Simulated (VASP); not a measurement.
# The defect V_F in a supercell of BaLiF3 (Pm-3m), part 9 of 10

Wanted: what the defect V_F costs in BaLiF3 (Pm-3m) and how the lattice relaxes round it. The start is a computed cell from the Materials Project.

VASP 6.6.1, plane waves and PAW; the level of theory is named at each step.

So far. Step 8 (Relaxing the defect, charge -1): The run ended after 8 ionic steps, 0.206 eV below its first step, once the forces on the free atoms met EDIFFG = -0.03. Step 8 (Relaxing the defect, charge -1): The 2 first neighbours (Li) lie 1.99 Å from the site in the perfect crystal and 1.98 Å on average after the relaxation (-0.6 %).

### Step 9. One level near or in the gap, charge -1

Level of this step: PBEsol; plane waves and PAW (Ba_sv, Li, F) (VASP).

INCAR reads:

```
SYSTEM = Ba16Li16F47
PREC = Normal
ENCUT = 400
EDIFF = 1E-05
NELM = 120
ISMEAR = 0
SIGMA = 0.05
LREAL = Auto
ALGO = Fast
GGA = PS
NELECT = 506
LWAVE = .FALSE.
LCHARG = .FALSE.
ISYM = 0
ISTART = 1
LPARD = .TRUE.
IBAND = 253
KPUSE = 1
LSEPB = .FALSE.
LSEPK = .FALSE.
NBANDS = 303
```

POSCAR reads:

```
Ba16Li16F47
1.0
    0.0000000000      7.9580605452      7.9580605452
    7.9580605452      0.0000000000      7.9580605452
    7.9580605452      7.9580605452      0.0000000000
Ba Li F
16 16 47
Direct
    0.9997901063      0.0021333225      0.9981121657
    0.2505152851      0.2495064036      0.2494283240
    0.9994946450      0.0006278116      0.5006459957
    0.2538425960      0.2500167039      0.7502397300
    0.0006053312      0.4994506648      0.9993773000
    0.2516504065      0.7499402762      0.2499270099
    0.9998662265      0.4981285572      0.5018313366
    0.2503470141      0.7496941522      0.7492601763
    0.4998723774      0.0038899542      0.9963051730
    0.7489515799      0.2507214454      0.2507940109
    0.4992583014      0.0007127627      0.5007675576
    0.7459072956      0.2499315512      0.7497576621
    0.5007011275      0.4993466068      0.9992011018
    0.7481278917      0.7501765573      0.2500627916
    0.4999115829      0.4959730264      0.5038360749
    0.7492512553      0.7501531988      0.7510673734
    0.1238680537      0.1253980303      0.1259629154
    0.3751041131      0.3747337167      0.3745733909
    0.1242140934      0.1261227105      0.6258650067
    0.3755900187      0.3746433657      0.8738804538
    0.1245894930      0.6254988126      0.1251878544
    0.3756386861      0.8742932940      0.3741889079
    0.1239666251      0.6260690515      0.6252481391
    0.3750999693      0.8742512417      0.8752092848
    0.6247791703      0.1254373719      0.1254374951
    0.8757347204      0.3748880948      0.3740964621
    0.6241611255      0.1250815846      0.6262986955
    0.8757925478      0.3740126128      0.8742148859
    0.6237778787      0.6258179261      0.1261354863
    0.8749946667      0.8746740628      0.3747363742
    0.6247575920      0.6260328401      0.6247578027
    0.8755695170      0.8742619931      0.8748519807
    0.9998688466      0.2502502998      0.2499811729
    0.2492349479      0.9998358125      0.0006667454
    0.9995772792      0.0000950858      0.2501797560
    0.2464054744      0.2523857666      0.0035418429
    0.9988433040      0.2505168478      0.0013503182
    0.2484616856      0.0008568443      0.2509813129
    0.0000806650      0.2500662536      0.7500270300
    0.2498870677      0.0002354728      0.5001381028
    0.0009391571      0.9989047026      0.7498089752
    0.2505470750      0.2499784271      0.4988505462
    0.0009163808      0.2497991096      0.4986333469
    0.2509339064      0.9991307724      0.7496784920
    0.9999302178      0.7500555199      0.2500109381
    0.2493371156      0.5010411208      0.0002600522
    0.9999287542      0.5002613231      0.2499675946
    0.2497467733      0.7502831120      0.0000137114
    0.9995939888      0.7505009980      0.0002238135
    0.2498580140      0.5000764222      0.2500289207
    0.9999880080      0.7499493510      0.7502099745
    0.2496286986      0.5004434988      0.4998535617
    0.9987538157      0.5013957762      0.7502515876
    0.2484844560      0.7511561320      0.5005793246
    0.9997839853      0.7500197629      0.4999991502
    0.2462722544      0.5035775200      0.7523605665
    0.5001059588      0.2499958202      0.2501401366
    0.7496902439      0.0001409695      0.9997814703
    0.4995037991      0.0010299904      0.2506035625
    0.7494372699      0.2501412412      0.0011040721
    0.4975084055      0.2528774263      0.0032144343
    0.7501457354      0.9998729801      0.2495354155
    0.7498732481      0.9991127664      0.4996513213
    0.5022968802      0.9961486831      0.7486693226
    0.7535230700      0.2473753073      0.4965559446
    0.5020831775      0.2473566530      0.4971870992
    0.7537541035      0.9961522354      0.7474669090
    0.4997445008      0.7501142194      0.2501783817
    0.7498100379      0.4999252340      0.0000676868
    0.5002091993      0.4991016952      0.2495177039
    0.7510268673      0.7491065686      0.9997149115
    0.4999229758      0.7488679072      0.9999479143
    0.7509977314      0.4992526056      0.2493848330
    0.5000782732      0.7500135916      0.7500044182
    0.7501689020      0.5002609718      0.4994826310
    0.4974696600      0.5038182243      0.7516590387
    0.7502083756      0.7496286317      0.4998421431
    0.4997149665      0.7512408950      0.5003444116
    0.7489984536      0.5010148271      0.7502291315
```

KPOINTS reads:

```
Automatic mesh
0
Gamma
1 1 1
0 0 0
```

The projector-augmented-wave data sets are Ba_sv, Li and F (PBE family, release 64).

The run starts from files that an earlier step left in the folder.

On the command line:

```
$ export OMP_NUM_THREADS=5
$ mpirun -np 1 vasp_gam
```

The program printed:

```text
[... 4 parts as in an earlier step ...]
```

It took 5.4 s on 1 × NVIDIA H100 80GB HBM3, 81559 MiB with 1 MPI rank of AMD EPYC 7R13 (Zen 3), card shared with another run, shared host.

OUTCAR, selected parts (step 9):

```text
NELECT = 506

 ion  position               nearest neighbor table
   1  1.000  0.002  0.998-  39 2.79  60 2.80  41 2.81  37 2.81  34 2.81  44 2.81  58 2.82  62 2.82
                            49 2.82  48 2.82  35 2.82  45 2.84  28 3.42  19 3.42  25 3.45  17 3.45
   2  0.251  0.250  0.249-  36 2.77  61 2.78  59 2.80  38 2.80  43 2.81  42 2.81  40 2.81  33 2.81
                            57 2.82  46 2.82  50 2.82  47 2.82  17 3.44  25 3.44  26 3.44  18 3.45
   3  0.999  0.001  0.501-  67 2.77  65 2.77  43 2.80  41 2.80  54 2.80  38 2.81  40 2.81  51 2.81
                            33 2.82  35 2.82  55 2.82  63 2.82  32 3.44  26 3.44  23 3.44  17 3.44
   4  0.254  0.250  0.750-  34 2.82  52 2.82  66 2.82  36 2.82  56 2.82  64 2.83  44 2.84  42 2.85
                            37 2.85  53 2.85  39 2.86  20 3.40  27 3.40  18 3.45  17 3.45  24 3.45
   5  0.001  0.499  0.999-  56 2.77  36 2.77  37 2.80  53 2.80  71 2.81  73 2.81  51 2.81  33 2.81
                            46 2.81  69 2.82  47 2.82  49 2.82  17 3.44  23 3.44  26 3.44  32 3.44
   6  0.252  0.750  0.250-  68 2.79  72 2.80  34 2.81  54 2.81  70 2.81  52 2.81  38 2.81  48 2.82
                            50 2.82  55 2.82  35 2.83  45 2.83  29 3.42  22 3.42  24 3.44  18 3.45
   7  1.000  0.498  0.502-  39 2.79  43 2.81  42 2.81  53 2.81  79 2.81  75 2.81  52 2.81  77 2.82
                            47 2.82  50 2.82  55 2.82  45 2.83  19 3.42  28 3.42  26 3.45  31 3.45
   8  0.250  0.750  0.749-  76 2.77  56 2.78  54 2.80  78 2.80  41 2.81  51 2.81  46 2.81  40 2.81
                            44 2.81  74 2.82  48 2.82  49 2.82  23 3.44  31 3.44  32 3.44  20 3.45
   9  0.500  0.004  0.996-  58 2.81  64 2.82  34 2.82  36 2.83  61 2.83  67 2.83  59 2.84  71 2.85
                            38 2.85  72 2.85  68 2.86  27 3.40  20 3.41  24 3.45  25 3.45  32 3.45
  10  0.749  0.251  0.251-  65 2.77  66 2.78  70 2.80  73 2.80  57 2.81  37 2.81  60 2.81  69 2.81
                            63 2.82  33 2.82  35 2.82  62 2.82  18 3.44  26 3.44  25 3.44  17 3.45
  11  0.499  0.001  0.501-  66 2.77  64 2.78  44 2.80  42 2.80  63 2.81  78 2.81  59 2.81  40 2.81
                            57 2.81  74 2.81  77 2.83  62 2.83  18 3.44  24 3.44  31 3.44  27 3.44
  12  0.746  0.250  0.750-  58 2.81  75 2.82  65 2.82  61 2.83  67 2.83  76 2.83  79 2.85  41 2.85
                            43 2.85  60 2.85  39 2.86  27 3.40  20 3.40  26 3.45  32 3.45  25 3.45
  13  0.501  0.499  0.999-  61 2.77  76 2.78  79 2.80  60 2.80  72 2.81  69 2.81  74 2.81  70 2.81
[...]
78  0.500  0.751  0.500-  31 1.99  22 1.99   8 2.80  14 2.81  11 2.81  15 2.85
  79  0.749  0.501  0.750-  31 1.99  28 2.00  13 2.80   7 2.81  16 2.81  12 2.85

[... 5 parts as in an earlier step ...]

[... 1 further part left out ...]
```

Partial charge density in the ac plane at fractional y = 0.250, through the centre, with atoms of Ba and F within 0.45 Å of it. It is the smooth field of the valence electrons, not physical close to the nuclei.

Ten even steps from '0' (-0.005 Å⁻³) to '9' (0.095 Å⁻³), each cell a mean:
```
00000000002100000012100000000000000000
00000000000001111111000000000000000000
00000001100012334433210001100000000000
00011101110013456766542101110011100000
00012221021013578898875420121022210000
21001343012002578999998652012014421001
11001233201201357899998753102201332100
00000011100110023567777653101210111100
00000000000111001234555432100111000000
00000000000000000011222221000000000000
00000000000000000011000100011000000000
00000000000000000012100000012100000000
00000000000000000011100000000110000000
00000000000000000000000000000000000000
00000000000000000000000000000000000000
00000000000000000000000000000000000000
00000000000000000000000000000000000000
10000000000000000000000000000000000000
00000000000000000000000000000000000000
00000000000000000000000000000000000000
00000000000000000000000000000000000000
00000000000000000000000000000000000000
00000001110000000011000000000000000000
00000000111100000012100000000000000000
```
Columns run along a (11.3 Å), rows up along c (11.3 Å). Atoms in or near the plane, at fractional coordinates: Ba at (0.25, 0.25), Ba at (0.25, 0.75), Ba at (0.75, 0.25), Ba at (0.75, 0.75), F at (0.00, 0.25), F at (0.25, 0.00), F at (0.00, 0.00), F at (0.00, 0.75), F at (0.25, 0.50), F at (0.00, 0.50), F at (0.50, 0.25), F at (0.75, 0.00), F at (0.50, 0.00), F at (0.75, 0.50) and more.

### Step 10. Relaxing the defect, charge 1

This cell carries charge +1, set by NELECT and balanced by a uniform background.

INCAR reads:

```
SYSTEM = Ba16Li16F47
PREC = Normal
ENCUT = 400
EDIFF = 1E-05
NELM = 120
ISMEAR = 0
SIGMA = 0.05
LREAL = Auto
ALGO = Fast
GGA = PS
NELECT = 504
LORBIT = 11
LWAVE = True
LCHARG = .FALSE.
IBRION = 2
NSW = 50
ISIF = 2
EDIFFG = -0.03
POTIM = 0.4
MAXMIX = 40
ISYM = 0
```

POSCAR reads:

```
Ba16Li16F47
1.0
    0.0000000000      7.9580605452      7.9580605452
    7.9580605452      0.0000000000      7.9580605452
    7.9580605452      7.9580605452      0.0000000000
Ba Li F
16 16 47
Direct
    0.0000000000      0.0000000000      0.0000000000
    0.2500000000      0.2500000000      0.2500000000
    0.0000000000      0.0000000000      0.5000000000
    0.2495705800      0.2515001700      0.7512232200
    0.0000000000      0.5000000000      0.0000000000
    0.2500000000      0.7500000000      0.2500000000
    0.0000000000      0.5000000000      0.5000000000
    0.2500000000      0.7500000000      0.7500000000
    0.5010143500      0.9983676700      0.9988221800
    0.7500000000      0.2500000000      0.2500000000
    0.5000000000      0.0000000000      0.5000000000
    0.7503664400      0.2484382600      0.7497262800
    0.5000000000      0.5000000000      0.0000000000
    0.7500000000      0.7500000000      0.2500000000
    0.5055640400      0.4993148300      0.4932443600
    0.7500000000      0.7500000000      0.7500000000
    0.1250000000      0.1250000000      0.1250000000
    0.3750000000      0.3750000000      0.3750000000
    0.1250000000      0.1250000000      0.6250000000
    0.3796485300      0.3771424000      0.8712672900
    0.1250000000      0.6250000000      0.1250000000
    0.3750000000      0.8750000000      0.3750000000
    0.1250000000      0.6250000000      0.6250000000
    0.3750000000      0.8750000000      0.8750000000
    0.6250000000      0.1250000000      0.1250000000
    0.8750000000      0.3750000000      0.3750000000
    0.6271415700      0.1253192700      0.6256769200
    0.8750000000      0.3750000000      0.8750000000
    0.6250000000      0.6250000000      0.1250000000
    0.8750000000      0.8750000000      0.3750000000
    0.6250000000      0.6250000000      0.6250000000
    0.8750000000      0.8750000000      0.8750000000
    0.0000000000      0.2500000000      0.2500000000
    0.2500000000      0.0000000000      0.0000000000
    0.0000000000      0.0000000000      0.2500000000
    0.2510424100      0.2505050900      0.0002037600
    0.0000000000      0.2500000000      0.0000000000
    0.2500000000      0.0000000000      0.2500000000
    0.0000000000      0.2500000000      0.7500000000
    0.2500000000      0.0000000000      0.5000000000
    0.0000000000      0.0000000000      0.7500000000
    0.2500000000      0.2500000000      0.5000000000
    0.0000000000      0.2500000000      0.5000000000
    0.2500000000      0.0000000000      0.7500000000
    0.0000000000      0.7500000000      0.2500000000
    0.2500000000      0.5000000000      0.0000000000
    0.0000000000      0.5000000000      0.2500000000
    0.2500000000      0.7500000000      0.0000000000
    0.0000000000      0.7500000000      0.0000000000
    0.2500000000      0.5000000000      0.2500000000
    0.0000000000      0.7500000000      0.7500000000
    0.2500000000      0.5000000000      0.5000000000
    0.0000000000      0.5000000000      0.7500000000
    0.2500000000      0.7500000000      0.5000000000
    0.0000000000      0.7500000000      0.5000000000
    0.2483653200      0.5018073600      0.7545198800
    0.5000000000      0.2500000000      0.2500000000
    0.7500000000      0.0000000000      0.0000000000
    0.5000000000      0.0000000000      0.2500000000
    0.7500000000      0.2500000000      0.0000000000
    0.5024962400      0.2441129300      0.9999993600
    0.7500000000      0.0000000000      0.2500000000
    0.7500000000      0.0000000000      0.5000000000
    0.5017655600      0.0018095900      0.7472870300
    0.7472702300      0.2489549800      0.5035628900
    0.4983997000      0.2482649100      0.5029053000
    0.7452782800      0.9972967000      0.7566363300
    0.5000000000      0.7500000000      0.2500000000
    0.7500000000      0.5000000000      0.0000000000
    0.5000000000      0.5000000000      0.2500000000
    0.7500000000      0.7500000000      0.0000000000
    0.5000000000      0.7500000000      0.0000000000
    0.7500000000      0.5000000000      0.2500000000
    0.5000000000      0.7500000000      0.7500000000
    0.7500000000      0.5000000000      0.5000000000
    0.4944514800      0.4987985600      0.7533031300
    0.7500000000      0.7500000000      0.5000000000
    0.5000000000      0.7500000000      0.5000000000
    0.7500000000      0.5000000000      0.7500000000
```

KPOINTS is that of step 9.

The program printed:

```text
[... set-up lines as in an earlier step ...]
 entering main loop
       N       E                     dE             d eps       ncg     rms          rms(c)
DAV:   1     0.568667797059E+04    0.56867E+04   -0.26155E+05   612   0.137E+03
DAV:   2     0.114825594277E+03   -0.55719E+04   -0.53256E+04   888   0.386E+02
DAV:   3    -0.446072727866E+03   -0.56090E+03   -0.55685E+03   664   0.128E+02
DAV:   4    -0.462915488758E+03   -0.16843E+02   -0.16800E+02   792   0.212E+01
DAV:   5    -0.463335240895E+03   -0.41975E+00   -0.41962E+00   888   0.323E+00BRMIX: very serious problems
 the old and the new charge density differ
 old charge density:   505.00000 new  503.99972
    0.317E+01
RMM:   6    -0.436272567768E+03    0.27063E+02   -0.10691E+02   604   0.162E+01    0.153E+01
RMM:   7    -0.435660328013E+03    0.61224E+00   -0.14884E+01   654   0.444E+00    0.101E+01
RMM:   8    -0.435147213173E+03    0.51311E+00   -0.41255E+00   640   0.384E+00    0.152E+00
RMM:   9    -0.435215268082E+03   -0.68055E-01   -0.13111E+00   767   0.134E+00    0.103E+00
[...]
RMM:  17    -0.435244517012E+03   -0.22617E-04   -0.22218E-04   701   0.136E-02    0.116E-02
RMM:  18    -0.435244524045E+03   -0.70322E-05   -0.75905E-05   643   0.981E-03
   1 F= -.43524452E+03 E0= -.43524452E+03  d E =-.435245E+03
[... from here on, the cycles between the ionic steps are left out ...]
   2 F= -.43582139E+03 E0= -.43582139E+03  d E =-.576867E+00
   3 F= -.43612464E+03 E0= -.43612464E+03  d E =-.880120E+00
   4 F= -.43612527E+03 E0= -.43612527E+03  d E =-.880748E+00
   5 F= -.43619224E+03 E0= -.43619224E+03  d E =-.669685E-01
   6 F= -.43624636E+03 E0= -.43624636E+03  d E =-.121088E+00
   7 F= -.43624700E+03 E0= -.43624700E+03  d E =-.121727E+00
   8 F= -.43626046E+03 E0= -.43626046E+03  d E =-.134637E-01
   9 F= -.43626552E+03 E0= -.43626552E+03  d E =-.185192E-01
  10 F= -.43627082E+03 E0= -.43627082E+03  d E =-.529629E-02
  11 F= -.43627335E+03 E0= -.43627335E+03  d E =-.783452E-02
  12 F= -.43627723E+03 E0= -.43627723E+03  d E =-.388010E-02
  13 F= -.43627774E+03 E0= -.43627774E+03  d E =-.438341E-02
  14 F= -.43627921E+03 E0= -.43627921E+03  d E =-.147748E-02
 trial-energy change:   -0.001477  1 .order   -0.001456   -0.001830   -0.001081
 step:   7.1575(harm=  7.1575)  dis= 0.01110  next Energy=  -436.279974 (dE=-0.224E-02)
 reached required accuracy - stopping structural energy minimisation
 writing wavefunctions
```

Run time: 3.2 min. Hardware: 1 × NVIDIA H100 80GB HBM3, 81559 MiB with 1 MPI rank; peak memory 1.9 GiB.

(Part 9 of 10 ends here.)

[Lines on the potential files, build, host, timing and source positions are cut from VASP's logs without a mark.]

[Logs are printed without paths, hosts, clocks, repeated set-up lines and the standing remarks that a program may print on its own settings, such as how far it seeks lower states.]

[Hosts, paths, dates, database ids (printed as entryN), source tags and the programs' standing remarks are cut or masked in the printed files.]

[In band tables of VASP the shares of atoms and orbitals are scaled to a sum of 1 inside the atoms' spheres.]

[Runs that stopped without an error message from VASP are left out.]
